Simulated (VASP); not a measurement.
# MgPd (R3m) in VASP: further runs, part 2 of 4

VASP 6.6.1. Earlier steps stand in the parts before.

## (3) Electric field gradients, r2SCAN (shortest bond scaled by 0.94, PAW files)

Contents of POSCAR:

```
MgPd
1.0
    3.1600000000      0.0000000000      0.0000000000
    0.0000000000      3.1600000000      0.0000000000
    0.0000000000      0.0000000000      3.1600000000
Mg Pd
1 1
Direct
   -0.0150000000     -0.0150000000     -0.0150000000
    0.5150000000      0.5150000000      0.5150000000
```

Contents of INCAR.step1:

```
SYSTEM = MgPd
  ALGO = Normal
  EDIFF = 1E-4
  ENCUT = 520
  GGA = PE
  ISMEAR = -1
  LASPH = .True.
  LCHARG = .False.
  LREAL = .False.
  LWAVE = .True.
  NBANDS = 13
  NELM = 100
  PREC = Accurate
  SIGMA = 0.05
```

Contents of INCAR.step2:

```
SYSTEM = MgPd
  ALGO = Normal
  EDIFF = 1E-8
  ENCUT = 520
  ISIF = 2
  ISMEAR = -1
  ISTART = 1
  LASPH = .True.
  LCHARG = .False.
  LEFG = .True.
  LMIXTAU = .True.
  LREAL = .False.
  LWAVE = .False.
  METAGGA = R2SCAN
  NBANDS = 13
  NELM = 100
  PREC = Accurate
  SIGMA = 0.05
```

Contents of KPOINTS:

```
k-points
0
Gamma
  10 10 10
  0 0 0
```

Potentials or basis: VASP PAW PBE potentials, release 64 (Mg, Pd).

The run is started by

```sh
cat potpaw_PBE.64/Mg/POTCAR potpaw_PBE.64/Pd/POTCAR > POTCAR
cp INCAR.step1 INCAR
mpirun -np 1 vasp_std > vasp.out
cp INCAR.step2 INCAR
mpirun -np 1 vasp_std > vasp.out
```

OUTCAR:

```text
SYSTEM = MgPd
   EDIFF = 1E-8
   ENCUT = 520
   ISIF = 2
   ISMEAR = -1
   ISTART = 1
   LASPH = .True.
   LREAL = .False.
   METAGGA = R2SCAN
   NELM = 100
   PREC = Accurate

 ion  position               nearest neighbor table
   1  0.985  0.985  0.985-   2 2.57   2 2.69   2 2.69   2 2.69   2 2.80   2 2.80   2 2.80   2 2.90

   2  0.515  0.515  0.515-   1 2.57   1 2.69   1 2.69   1 2.69   1 2.80   1 2.80   1 2.80   1 2.90

  LATTYP: Found a simple cubic cell.
 ALAT       =     3.1600000000

  Lattice vectors:

 A1 = (   3.1600000000,   0.0000000000,   0.0000000000)
 A2 = (   0.0000000000,   3.1600000000,   0.0000000000)
 A3 = (   0.0000000000,   0.0000000000,   3.1600000000)

Analysis of symmetry for initial positions (statically):
=====================================================================
 Subroutine PRICEL returns:
 Original cell was already a primitive cell.

 Routine SETGRP: Setting up the symmetry group for a
 simple cubic supercell.

 Subroutine GETGRP returns: Found  6 space group operations
 (whereof  6 operations were pure point group operations)
 out of a pool of 48 trial point group operations.

The static configuration has the point symmetry C_3v.

Analysis of symmetry for dynamics (positions and initial velocities):
=====================================================================
 Subroutine PRICEL returns:
 Original cell was already a primitive cell.

 Routine SETGRP: Setting up the symmetry group for a
 simple cubic supercell.

 Subroutine GETGRP returns: Found  6 space group operations
 (whereof  6 operations were pure point group operations)
 out of a pool of 48 trial point group operations.

The dynamic configuration has the point symmetry C_3v.

 Subroutine INISYM returns: Found  6 space group operations
 (whereof  6 operations are pure point group operations),
 and found     1 'primitive' translations

----------------------------------------------------------------------------------------

                                     Primitive cell

  volume of cell :      31.5545

  direct lattice vectors                    reciprocal lattice vectors
     3.160000000  0.000000000  0.000000000     0.316455696  0.000000000  0.000000000
     0.000000000  3.160000000  0.000000000     0.000000000  0.316455696  0.000000000
     0.000000000  0.000000000  3.160000000     0.000000000  0.000000000  0.316455696

  length of vectors
     3.160000000  3.160000000  3.160000000     0.316455696  0.316455696  0.316455696

  position of ions in fractional coordinates (direct lattice)
     0.985000000  0.985000000  0.985000000
     0.515000000  0.515000000  0.515000000

  ion indices of the primitive-cell ions
   primitive index   ion index
                 1           1
                 2           2

----------------------------------------------------------------------------------------

 KPOINTS: k-points

Automatic generation of k-mesh.
 Grid dimensions read from file:
 generate k-points for:   10   10   10

[... 82 lines left out ...]
     AMIX     =   0.40;   BMIX     =  1.00
     AMIX_MAG =   1.60;   BMIX_MAG =  1.00
  volume/ion in A,a.u.               =      15.78       106.47
  Fermi-wavevector in a.u.,A,eV,Ry     =   1.186082  2.241371 19.140557  1.406791
  Thomas-Fermi vector in A             =   2.322263
   LORBIT       =      0    0 simple, 1 ext, 2 COOP (PROOUT), +10 PAW based schemes
   METAGGA = R2SCAN    functional components
   LHFCALC =     F    Hartree Fock is set to
   AEXX    =    0.0000 exact exchange contribution
   IVDW    =     0    specifies the selected vdW correction
   LEPSILON=     F    determine dielectric tensor
   LRPA    =     F    only Hartree local field effects (RPA)
 non-spin polarized calculation
  energy-cutoff  :      520.00
  volume of cell :       31.55
 maximum number of plane-waves:       876
   NGX = 11   NGY = 11   NGZ = 11

 number of electron      12.0000000 magnetization

 Free energy of the ion-electron system (eV)
  ---------------------------------------------------
  ext. energy  EPLUGINS =         0.00000000
  ---------------------------------------------------
  free energy    TOTEN  =       -28.50721350 eV

  energy without entropy =      -28.49902210  energy(sigma->0) =      -28.50311780

 E-fermi :   6.6661     XC(G=0): -12.0549

 val. band max:        6.6629227412   @ k =  -0.4000   0.5000   0.1000
 cond. band min:       6.6798064706   @ k =   0.5000   0.3000   0.2000
 fundamental gap:      0.0168837294
 Fermi energy:         6.6661256828

 k-point     1 :       0.0000    0.0000    0.0000
  band No.  band energies     occupation
      1      -1.2829      2.00000
      2       2.4503      2.00000
      3       2.4503      2.00000
      4       4.4870      2.00000
      5       4.5170      2.00000
      6       4.5170      2.00000
      7      14.1994      0.00000
      8      14.1994      0.00000
      9      14.3029      0.00000
     10      17.0167      0.00000
     11      17.0167      0.00000
     12      22.1647      0.00000
     13      26.8777      0.00000
[... 354 lines left out ...]
  band No.  band energies     occupation
      1       1.3255      2.00000
      2       2.6553      2.00000
      3       3.6261      2.00000
      4       3.8769      2.00000
      5       4.0348      2.00000
      6       4.0555      2.00000
      7       9.0006      0.00000
      8      11.2166      0.00000
      9      15.7116      0.00000
     10      18.1218      0.00000
     11      19.9862      0.00000
     12      22.9468      0.00000
     13      23.2083      0.00000

 [... further k-points ...]

------------------------ aborting loop because EDIFF is reached ----------------------------------------

  FORCE on cell =-STRESS in cart. coord.  units (eV):
  Direction    XX          YY          ZZ          XY          YZ          ZX
  --------------------------------------------------------------------------------------
  -------------------------------------------------------------------------------------
  Total        0.0439854      0.0439854      0.0439854      0.1212063      0.1212063      0.1212063
  in kB        2.2333532      2.2333532      2.2333532      6.1542432      6.1542432      6.1542432
  external PRESSURE =       2.2333532 kB  Pullay stress =       0.0000000 kB

 VOLUME and BASIS-vectors are now :
 -----------------------------------------------------------------------------
  energy-cutoff  :      520.00
  volume of cell :       31.55
      direct lattice vectors                 reciprocal lattice vectors
     3.160000000  0.000000000  0.000000000     0.316455696  0.000000000  0.000000000
     0.000000000  3.160000000  0.000000000     0.000000000  0.316455696  0.000000000
     0.000000000  0.000000000  3.160000000     0.000000000  0.000000000  0.316455696

 POSITION                                       TOTAL-FORCE (eV/Angst)
 -----------------------------------------------------------------------------------
      3.11260      3.11260      3.11260         0.421846      0.421846      0.421846
      1.62740      1.62740      1.62740        -0.421846     -0.421846     -0.421846
 -----------------------------------------------------------------------------------
    total drift:                                0.000044      0.000044      0.000040

  FREE ENERGIE OF THE ION-ELECTRON SYSTEM (eV)
  ---------------------------------------------------
  free  energy   TOTEN  =       -28.5072134974 eV

  energy  without entropy=      -28.4990221030  energy(sigma->0) =      -28.50311780

 Electric field gradients (V/A^2)
---------------------------------------------------------------------
 ion       V_xx      V_yy      V_zz      V_xy      V_xz      V_yz
---------------------------------------------------------------------
   1      -0.000    -0.000     0.000    -0.264    -0.264    -0.264
   2      -0.000    -0.000     0.000     0.028     0.028     0.028
---------------------------------------------------------------------

 Electric field gradients after diagonalization (V/A^2)
 (convention: |V_zz| > |V_xx| > |V_yy|)
----------------------------------------------------------------------
 ion       V_xx      V_yy      V_zz     asymmetry (V_yy - V_xx)/ V_zz
----------------------------------------------------------------------
   1       0.264     0.264    -0.527       0.000
   2      -0.028    -0.028     0.056       0.000
----------------------------------------------------------------------

           NMR quadrupolar parameters

 Cq : quadrupolar parameter    Cq=e*Q*V_zz/h
 eta: asymmetry parameters     (V_yy - V_xx)/ V_zz
 Q  : nuclear electric quadrupole moment in mb (millibarn)
----------------------------------------------------------------------
 ion       Cq(MHz)       eta       Q (mb)
----------------------------------------------------------------------
   1      -0.001       0.000       1.000
   2       0.000       0.000       1.000
----------------------------------------------------------------------
```

It took 56 s on 1 thread of Intel Xeon Platinum 8488C (Sapphire Rapids), shared host; peak memory 0.18 GiB.

What came out:

```yaml
Free_energy: -28.5072 eV
Pressure: 0.2 GPa
Largest_force: 0.731 eV/Å
Band_gap_on_the_k_mesh: none (metal or under the smearing width)
```

Forces on the atoms (eV/Å):
```
Mg   0.422  0.422  0.422
Pd  -0.422 -0.422 -0.422
```

Stress tensor (GPa, compression positive):
```
0.22 0.62 0.62
0.62 0.22 0.62
0.62 0.62 0.22
```

Electric field gradients, principal values (V/Å²):
```
atom     Vxx     Vyy     Vzz
1 Mg   0.264   0.264  -0.527
2 Pd  -0.028  -0.028   0.056
```

Caveat: the PAW data sets were made with another functional, which shifts forces and pressure a little.

## (4) Electric field gradients, r2SCAN (shortest bond scaled by 0.82, PAW files)

Contents of POSCAR:

```
MgPd
1.0
    3.1600000000      0.0000000000      0.0000000000
    0.0000000000      3.1600000000      0.0000000000
    0.0000000000      0.0000000000      3.1600000000
Mg Pd
1 1
Direct
   -0.0450000000     -0.0450000000     -0.0450000000
    0.5450000000      0.5450000000      0.5450000000
```

Contents of INCAR.step1:

```
PREC = Accurate
ENCUT = 520
ISMEAR = -1
SIGMA = 0.05
LREAL = False
LASPH = True
NELM = 80
NBANDS = 13
GGA = PE
ALGO = Normal
EDIFF = 1E-4
LWAVE = True
LCHARG = False
```

Contents of INCAR.step2:

```
PREC = Accurate
ENCUT = 520
EDIFF = 1E-8
ISMEAR = -1
SIGMA = 0.05
LREAL = False
LASPH = True
NELM = 80
ALGO = Normal
ISIF = 2
LWAVE = False
LCHARG = False
METAGGA = R2SCAN
LMIXTAU = True
LEFG = True
NBANDS = 13
ISTART = 1
```

Contents of KPOINTS:

```
regular mesh
0
Gamma
  10 10 10
```

Potentials or basis: VASP PAW PBE potentials, release 64 (Mg, Pd).

The run is started by

```sh
cat potpaw_PBE.64/Mg/POTCAR potpaw_PBE.64/Pd/POTCAR > POTCAR
cp INCAR.step1 INCAR
mpirun -np 1 vasp_std > vasp.out
cp INCAR.step2 INCAR
mpirun -np 1 vasp_std > vasp.out
```

OUTCAR:

```text
PREC = Accurate
   ENCUT = 520
   EDIFF = 1E-8
   ISMEAR = -1
   LREAL = False
   LASPH = True
   NELM = 80
   ISIF = 2
   METAGGA = R2SCAN
   ISTART = 1

 ion  position               nearest neighbor table
   1  0.955  0.955  0.955-   2 2.24   2 2.61   2 2.61   2 2.61   2 2.94   2 2.94   2 2.94   2 3.23

   2  0.545  0.545  0.545-   1 2.24   1 2.61   1 2.61   1 2.61   1 2.94   1 2.94   1 2.94   1 3.23

  LATTYP: Found a simple cubic cell.
 ALAT       =     3.1600000000

  Lattice vectors:

 A1 = (   3.1600000000,   0.0000000000,   0.0000000000)
 A2 = (   0.0000000000,   3.1600000000,   0.0000000000)
[... 597 lines left out ...]
  free  energy   TOTEN  =       -27.9319510763 eV

  energy  without entropy=      -27.9247775070  energy(sigma->0) =      -27.92836429

 Electric field gradients (V/A^2)
---------------------------------------------------------------------
 ion       V_xx      V_yy      V_zz      V_xy      V_xz      V_yz
---------------------------------------------------------------------
   1      -0.000     0.000    -0.000    -2.352    -2.352    -2.352
   2       0.000    -0.000    -0.000     0.881     0.881     0.881
---------------------------------------------------------------------

 Electric field gradients after diagonalization (V/A^2)
 (convention: |V_zz| > |V_xx| > |V_yy|)
----------------------------------------------------------------------
 ion       V_xx      V_yy      V_zz     asymmetry (V_yy - V_xx)/ V_zz
----------------------------------------------------------------------
   1       2.352     2.352    -4.704       0.000
   2      -0.881    -0.881     1.762       0.000
----------------------------------------------------------------------

           NMR quadrupolar parameters

 Cq : quadrupolar parameter    Cq=e*Q*V_zz/h
 eta: asymmetry parameters     (V_yy - V_xx)/ V_zz
 Q  : nuclear electric quadrupole moment in mb (millibarn)
----------------------------------------------------------------------
 ion       Cq(MHz)       eta       Q (mb)
----------------------------------------------------------------------
   1      -0.011       0.000       1.000
   2       0.004       0.000       1.000
----------------------------------------------------------------------
```

OUTCAR.step1:

```text
PREC = Accurate
   ENCUT = 520
   ISMEAR = -1
   LREAL = False
   LASPH = True
[... 606 lines left out ...]
      3.01780      3.01780      3.01780         1.849582      1.849582      1.849582
      1.72220      1.72220      1.72220        -1.849582     -1.849582     -1.849582
 -----------------------------------------------------------------------------------
    total drift:                                0.004546      0.004546      0.004549

  FREE ENERGIE OF THE ION-ELECTRON SYSTEM (eV)
  ---------------------------------------------------
  free  energy   TOTEN  =        -7.5203956829 eV

  energy  without entropy=       -7.5129581800  energy(sigma->0) =       -7.51667693
```

OSZICAR.step1:

```text
N       E                     dE             d eps       ncg     rms          rms(c)
DAV:   1     0.470577766914E+02    0.47058E+02   -0.56613E+03  3144   0.814E+02
DAV:   2    -0.671246990923E+01   -0.53770E+02   -0.49891E+02  3476   0.164E+02
DAV:   3    -0.771902100882E+01   -0.10066E+01   -0.10045E+01  3599   0.233E+01
DAV:   4    -0.772420818743E+01   -0.51872E-02   -0.51868E-02  3456   0.182E+00
DAV:   5    -0.772428990895E+01   -0.81722E-04   -0.81721E-04  3671   0.238E-01    0.409E+00
DAV:   6    -0.757242866902E+01    0.15186E+00   -0.99882E-01  3471   0.734E+00    0.123E+00
DAV:   7    -0.753505611698E+01    0.37373E-01   -0.13330E-01  3356   0.262E+00    0.987E-01
DAV:   8    -0.752106010930E+01    0.13996E-01   -0.16731E-02  3491   0.949E-01    0.160E-01
DAV:   9    -0.752040883483E+01    0.65127E-03   -0.17109E-03  3521   0.286E-01    0.509E-02
DAV:  10    -0.752039568288E+01    0.13152E-04   -0.12089E-04  1993   0.815E-02
   1 F= -.75203957E+01 E0= -.75166769E+01  d E =-.743750E-02
```

It took 60 s on 1 thread of Intel Xeon Platinum 8488C (Sapphire Rapids), shared host; peak memory 0.18 GiB.

Results:

```yaml
Free_energy: -27.9320 eV
Pressure: 8.5 GPa
Largest_force: 3.101 eV/Å
Band_gap_on_the_k_mesh: none (metal or under the smearing width)
```

Forces on the atoms (eV/Å):
```
Mg   1.790  1.790  1.790
Pd  -1.790 -1.790 -1.790
```

Levels at points of the mesh, in eV from the Fermi level:
| k point | band 3 | band 4 | band 5 | band 6 | band 7 | band 8 | band 9 | band 10 |
| --- | --- | --- | --- | --- | --- | --- | --- | --- |
| (0.00, 0.00, 0.00) | -4.38 | -2.46 | -2.22 | -2.22 | 7.27 | 7.27 | 8.15 | 10.84 |
| (0.50, 0.00, 0.00) | -3.49 | -3.06 | -3.05 | -2.21 | -0.34 | 9.36 | 11.33 | 11.41 |
| (0.50, 0.50, 0.00) | -3.03 | -2.92 | -1.52 | -0.22 | 0.00 | 2.83 | 5.38 | 14.21 |
| (0.50, 0.50, 0.50) | -4.47 | -1.47 | -1.47 | 3.54 | 3.54 | 3.62 | 5.96 | 7.57 |

Electric field gradients, principal values (V/Å²):
```
atom     Vxx     Vyy     Vzz
1 Mg   2.352   2.352  -4.704
2 Pd  -0.881  -0.881   1.762
```

Caveat: the PAW data sets were made with another functional, which shifts forces and pressure a little.

(Continued in part 3 of 4.)
